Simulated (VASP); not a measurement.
# LaAg (P4/mmm) in VASP: single point with PBEsol

Aim: the single point of LaAg with PBEsol.

Program: VASP 6.6.1. These are calculated values, not measurements. Logs are shortened: lines on timing, memory, paths and dates and some standing lists are left out, and cuts for length are marked.

### Step 1. The cell of the first run

It takes space group P4/mmm (No. 123, tetragonal). Conventional cell: a = 3.833 Å, b = 3.833 Å, c = 3.844 Å, α = 90.00°, β = 90.00°, γ = 90.00°. Within 4.4 Å of La (site symmetry 4/mmm) lie 8 Ag at 3.32 Å and 6 La at 3.83 to 3.84 Å. Ag (site symmetry 4/mmm) has 8 La at 3.32 Å and 6 Ag at 3.83 to 3.84 Å within 4.4 Å.

### Step 2. Single point, PBEsol (volume scaled by 1.02)

The input, INCAR:

```
ALGO     = Normal         # electronic algorithm
EDIFF    = 1E-7           # SCF threshold, eV
ENCUT    = 520            # plane-wave cutoff, eV
GGA      = PS             # functional
ISIF     = 2              # what is computed and relaxed
ISMEAR   = -1             # smearing method
LASPH    = T              # aspherical terms in the spheres
LCHARG   = F              # write CHGCAR
LREAL    = F              # projectors in reciprocal space
LWAVE    = F              # write WAVECAR
NBANDS   = 18             # bands
NELM     = 100            # most SCF steps
PREC     = Accurate       # precision mode
SIGMA    = 0.05           # smearing width, eV
```

The input, KPOINTS:

```
k-points
0
Gamma
  10 10 10
```

The input, POSCAR:

```
LaAg
1.0
    3.8332081750      0.0000000000      0.0000000000
    0.0000000000      3.8332081750      0.0000000000
    0.0000000000      0.0000000000      3.8435681044
La Ag
1 1
Direct
    0.5000000000      0.5000000000      0.5000000000
    0.0000000000      0.0000000000      0.0000000000
```

Potentials or basis: VASP PAW PBE potentials, release 64 (La, Ag).

Started as:

```bash
$ cat potpaw_PBE.64/La/POTCAR potpaw_PBE.64/Ag/POTCAR > POTCAR
$ mpirun -np 1 vasp_std > vasp.out
```

OUTCAR:

```text
EDIFF = 1E-7
   ENCUT = 520
   GGA = PS
   ISIF = 2
   ISMEAR = -1
   LASPH = T
   LREAL = F
   NELM = 100
   PREC = Accurate

 ion  position               nearest neighbor table
   1  0.500  0.500  0.500-   2 3.32   2 3.32   2 3.32   2 3.32   2 3.32   2 3.32   2 3.32   2 3.32

   2  0.000  0.000  0.000-   1 3.32   1 3.32   1 3.32   1 3.32   1 3.32   1 3.32   1 3.32   1 3.32

  LATTYP: Found a simple tetragonal cell.
 ALAT       =     3.8332081750
 C/A-ratio  =     1.0027026785

  Lattice vectors:

 A1 = (   3.8332081750,   0.0000000000,   0.0000000000)
 A2 = (   0.0000000000,   3.8332081750,   0.0000000000)
 A3 = (   0.0000000000,   0.0000000000,   3.8435681044)

Analysis of symmetry for initial positions (statically):
=====================================================================
 Subroutine PRICEL returns:
 Original cell was already a primitive cell.

 Routine SETGRP: Setting up the symmetry group for a
 simple tetragonal supercell.

 Subroutine GETGRP returns: Found 16 space group operations
 (whereof 16 operations were pure point group operations)
 out of a pool of 16 trial point group operations.

The static configuration has the point symmetry D_4h.

Analysis of symmetry for dynamics (positions and initial velocities):
=====================================================================
 Subroutine PRICEL returns:
 Original cell was already a primitive cell.

 Routine SETGRP: Setting up the symmetry group for a
 simple tetragonal supercell.

 Subroutine GETGRP returns: Found 16 space group operations
 (whereof 16 operations were pure point group operations)
 out of a pool of 16 trial point group operations.

The dynamic configuration has the point symmetry D_4h.

 Subroutine INISYM returns: Found 16 space group operations
 (whereof 16 operations are pure point group operations),
 and found     1 'primitive' translations

----------------------------------------------------------------------------------------

                                     Primitive cell

  volume of cell :      56.4754

  direct lattice vectors                    reciprocal lattice vectors
     3.833208175  0.000000000  0.000000000     0.260878083  0.000000000  0.000000000
     0.000000000  3.833208175  0.000000000     0.000000000  0.260878083  0.000000000
     0.000000000  0.000000000  3.843568104     0.000000000  0.000000000  0.260174914

  length of vectors
     3.833208175  3.833208175  3.843568104     0.260878083  0.260878083  0.260174914

  position of ions in fractional coordinates (direct lattice)
     0.500000000  0.500000000  0.500000000
     0.000000000  0.000000000  0.000000000

  ion indices of the primitive-cell ions
   primitive index   ion index
                 1           1
                 2           2

----------------------------------------------------------------------------------------

 KPOINTS: k-points

Automatic generation of k-mesh.
 Grid dimensions read from file:
 generate k-points for:   10   10   10

 Generating k-lattice:

  Cartesian coordinates                     Fractional coordinates (reciprocal lattice)
     0.026087808  0.000000000  0.000000000     0.100000000  0.000000000  0.000000000
     0.000000000  0.026087808  0.000000000     0.000000000  0.100000000  0.000000000
     0.000000000  0.000000000  0.026017491     0.000000000  0.000000000  0.100000000

  Length of vectors
     0.026087808  0.026087808  0.026017491

  Shift w.r.t. Gamma in fractional coordinates (k-lattice)
     0.000000000  0.000000000  0.000000000

 Subroutine IBZKPT returns following result:
 ===========================================

 Found    126 irreducible k-points:

 Following reciprocal coordinates:
            Coordinates               Weight
  0.000000  0.000000  0.000000      1.000000
  0.100000  0.000000  0.000000      4.000000
  0.200000  0.000000  0.000000      4.000000
  0.300000  0.000000  0.000000      4.000000
  0.400000  0.000000  0.000000      4.000000
  0.500000  0.000000  0.000000      2.000000
[... 16 lines left out ...]
  0.100000  0.000000  0.100000      8.000000
  0.200000  0.000000  0.100000      8.000000
 [... further k-points ...]
   k-points           NKPTS =    126   k-points in BZ     NKDIM =    126   number of bands    NBANDS=     18
   number of dos      NEDOS =    301   number of ions     NIONS =      2
   total plane-waves  NPLWV =  27000
   dimension x,y,z NGX =    30 NGY =   30 NGZ =   30
   dimension x,y,z NGXF=    60 NGYF=   60 NGZF=   60
   ions per type =               1   1
   NGX,Y,Z   is equivalent  to a cutoff of  13.01, 13.01, 12.98 a.u.
   NGXF,Y,Z  is equivalent  to a cutoff of  26.02, 26.02, 25.95 a.u.
 SYSTEM =  unknown system
   PREC   = accura    normal or accurate (medium, high low for compatibility)
   ISTART =      0    job   : 0-new  1-cont  2-samecut
   ICHARG =      2    charge: 1-file 2-atom 10-const
   ISPIN  =      1    spin polarized calculation?
   LNONCOLLINEAR =      F non collinear calculations
   LSORBIT =      F    spin-orbit coupling
   LASPH  =      T    aspherical Exc in radial PAW
   ENCUT  =  520.0 eV  38.22 Ry    6.18 a.u.   7.13  7.13  7.15*2*pi/ulx,y,z
   NELM   =    100;   NELMIN=  2; NELMDL= -5     # of ELM steps
   EDIFF  = 0.1E-06   stopping-criterion for ELM
   LREAL  =      F    real-space projection
   EDIFFG = 0.1E-05   stopping-criterion for IOM
   NSW    =      0    number of steps for IOM
   IBRION =     -1    ionic relax: 0-MD 1-quasi-New 2-CG
   NFREE  =      0    steps in history (QN), initial steepest desc. (CG)
   ISIF   =      2    stress and relaxation
   ISYM   =      2    0-nonsym 1-usesym 2-fastsym
   POTIM  = 0.5000    time-step for ionic-motion
   TEBEG  =    0.0;   TEEND  =   0.0 temperature during run
   PSTRESS=    0.0 pullay stress
   NELECT =      22.0000    total number of electrons
   NUPDOWN=      -1.0000    fix difference up-down
   EMIN   =  10.00;   EMAX   =-10.00  energy-range for DOS
   EFERMI =   0.00;   METHOD = LEGACY
   ISMEAR =    -1;   SIGMA  =   0.05  broadening in eV -4-tet -1-fermi 0-gaus
   EFERMI_NEDOS =   21; number of points for ismear=-14 and -15
   IALGO  =     38    algorithm
   IMIX   =      4    mixing-type and parameters
     AMIX     =   0.40;   BMIX     =  1.00
     AMIX_MAG =   1.60;   BMIX_MAG =  1.00
  volume/ion in A,a.u.               =      28.24       190.56
  Fermi-wavevector in a.u.,A,eV,Ry     =   1.195628  2.259409 19.449873  1.429525
  Thomas-Fermi vector in A             =   2.331588
   LORBIT       =      0    0 simple, 1 ext, 2 COOP (PROOUT), +10 PAW based schemes
   GGA     = PS    functional components
   LHFCALC =     F    Hartree Fock is set to
   AEXX    =    0.0000 exact exchange contribution
   IVDW    =     0    specifies the selected vdW correction
   LEPSILON=     F    determine dielectric tensor
   LRPA    =     F    only Hartree local field effects (RPA)
 non-spin polarized calculation
  energy-cutoff  :      520.00
  volume of cell :       56.48
 maximum number of plane-waves:      1568
 NGX is ok and might be reduce to    30
   NGX = 15   NGY = 15   NGZ = 15

 number of electron      21.9999995 magnetization

 Free energy of the ion-electron system (eV)
  ---------------------------------------------------
  ext. energy  EPLUGINS =         0.00000000
  ---------------------------------------------------
  free energy    TOTEN  =        -9.06325552 eV

  energy without entropy =       -9.04345467  energy(sigma->0) =       -9.05335510

 E-fermi :   7.6189     XC(G=0): -10.3656

 val. band max:        7.5951233622   @ k =   0.4000   0.4000   0.0000
 cond. band min:       7.6286047217   @ k =   0.0000   0.0000   0.3000
 fundamental gap:      0.0334813595
 Fermi energy:         7.6188802613

 k-point     1 :       0.0000    0.0000    0.0000
  band No.  band energies     occupation
      1     -25.5212      2.00000
      2      -8.8972      2.00000
      3      -8.8900      2.00000
      4      -8.8900      2.00000
      5       2.4873      2.00000
      6       2.5352      2.00000
[... 10 lines left out ...]
     17       9.2040      0.00000
     18       9.2040      0.00000

 k-point     2 :       0.1000    0.0000    0.0000
  band No.  band energies     occupation
      1     -25.5162      2.00000
      2      -8.9596      2.00000
      3      -8.8923      2.00000
      4      -8.8852      2.00000
      5       2.5554      2.00000
      6       2.5937      2.00000
[... 10 lines left out ...]
     17       9.2125      0.00000
     18       9.2160      0.00000

 k-point     3 :       0.2000    0.0000    0.0000
  band No.  band energies     occupation
      1     -25.5032      2.00000
      2      -9.1357      2.00000
      3      -8.8796      2.00000
      4      -8.8725      2.00000
      5       2.6091      2.00000
      6       2.7441      2.00000
[... 10 lines left out ...]
     17       9.2456      0.00000
     18       9.2488      0.00000

 k-point     4 :       0.3000    0.0000    0.0000
  band No.  band energies     occupation
      1     -25.4871      2.00000
      2      -9.3429      2.00000
      3      -8.8638      2.00000
      4      -8.8568      2.00000
      5       2.6780      2.00000
      6       2.9251      2.00000
[... 375 lines left out ...]
      4      -8.8854      2.00000
      5       2.5557      2.00000
      6       2.5924      2.00000
[... 10 lines left out ...]
     17       9.2154      0.00000
     18       9.2154      0.00000

 k-point    23 :       0.1000    0.0000    0.1000
  band No.  band energies     occupation
      1     -25.5115      2.00000
      2      -8.9646      2.00000
      3      -8.9491      2.00000
      4      -8.8803      2.00000
      5       2.5913      2.00000
      6       2.6312      2.00000
[... 10 lines left out ...]
     17       9.2265      0.00000
     18       9.2277      0.00000

 k-point    24 :       0.2000    0.0000    0.1000
  band No.  band energies     occupation
      1     -25.4986      2.00000
      2      -9.1291      2.00000
      3      -8.9441      2.00000
      4      -8.8672      2.00000
      5       2.6444      2.00000
      6       2.7711      2.00000
[... 10 lines left out ...]
     17       9.2563      0.00000
     18       9.2588      0.00000

 [... further k-points ...]
[... 5 lines left out ...]
  --------------------------------------------------------------------------------------
  -------------------------------------------------------------------------------------
  Total       -1.1839314     -1.1839314     -1.1976768     -0.0000000      0.0000000     -0.0000000
  in kB      -33.5875048    -33.5875048    -33.9774532     -0.0000000      0.0000000     -0.0000000
  external PRESSURE =     -33.7174876 kB  Pullay stress =       0.0000000 kB

 VOLUME and BASIS-vectors are now :
 -----------------------------------------------------------------------------
  energy-cutoff  :      520.00
  volume of cell :       56.48
      direct lattice vectors                 reciprocal lattice vectors
     3.833208175  0.000000000  0.000000000     0.260878083  0.000000000  0.000000000
     0.000000000  3.833208175  0.000000000     0.000000000  0.260878083  0.000000000
     0.000000000  0.000000000  3.843568104     0.000000000  0.000000000  0.260174914

 POSITION                                       TOTAL-FORCE (eV/Angst)
 -----------------------------------------------------------------------------------
      1.91660      1.91660      1.92178         0.000000      0.000000      0.000000
      0.00000      0.00000      0.00000         0.000000      0.000000      0.000000
 -----------------------------------------------------------------------------------
    total drift:                                0.000000     -0.000000     -0.000000

  FREE ENERGIE OF THE ION-ELECTRON SYSTEM (eV)
  ---------------------------------------------------
  free  energy   TOTEN  =        -9.0632555234 eV

  energy  without entropy=       -9.0434546692  energy(sigma->0) =       -9.05335510
```

It took 3.5 min on 1 thread of AMD EPYC 7R43 (Zen 3), shared host; peak memory 0.27 GiB.

Results:

```yaml
Free_energy: -9.0633 eV
Pressure: -3.4 GPa
Band_gap_on_the_k_mesh: zero (band 11 reaches 8.44 eV, above the bottom of band 12 at 6.05 eV)
```

Caveat: the PAW data sets were made with another functional, which shifts forces and pressure a little; spin-orbit coupling is left out, which moves the levels of the heavy elements.
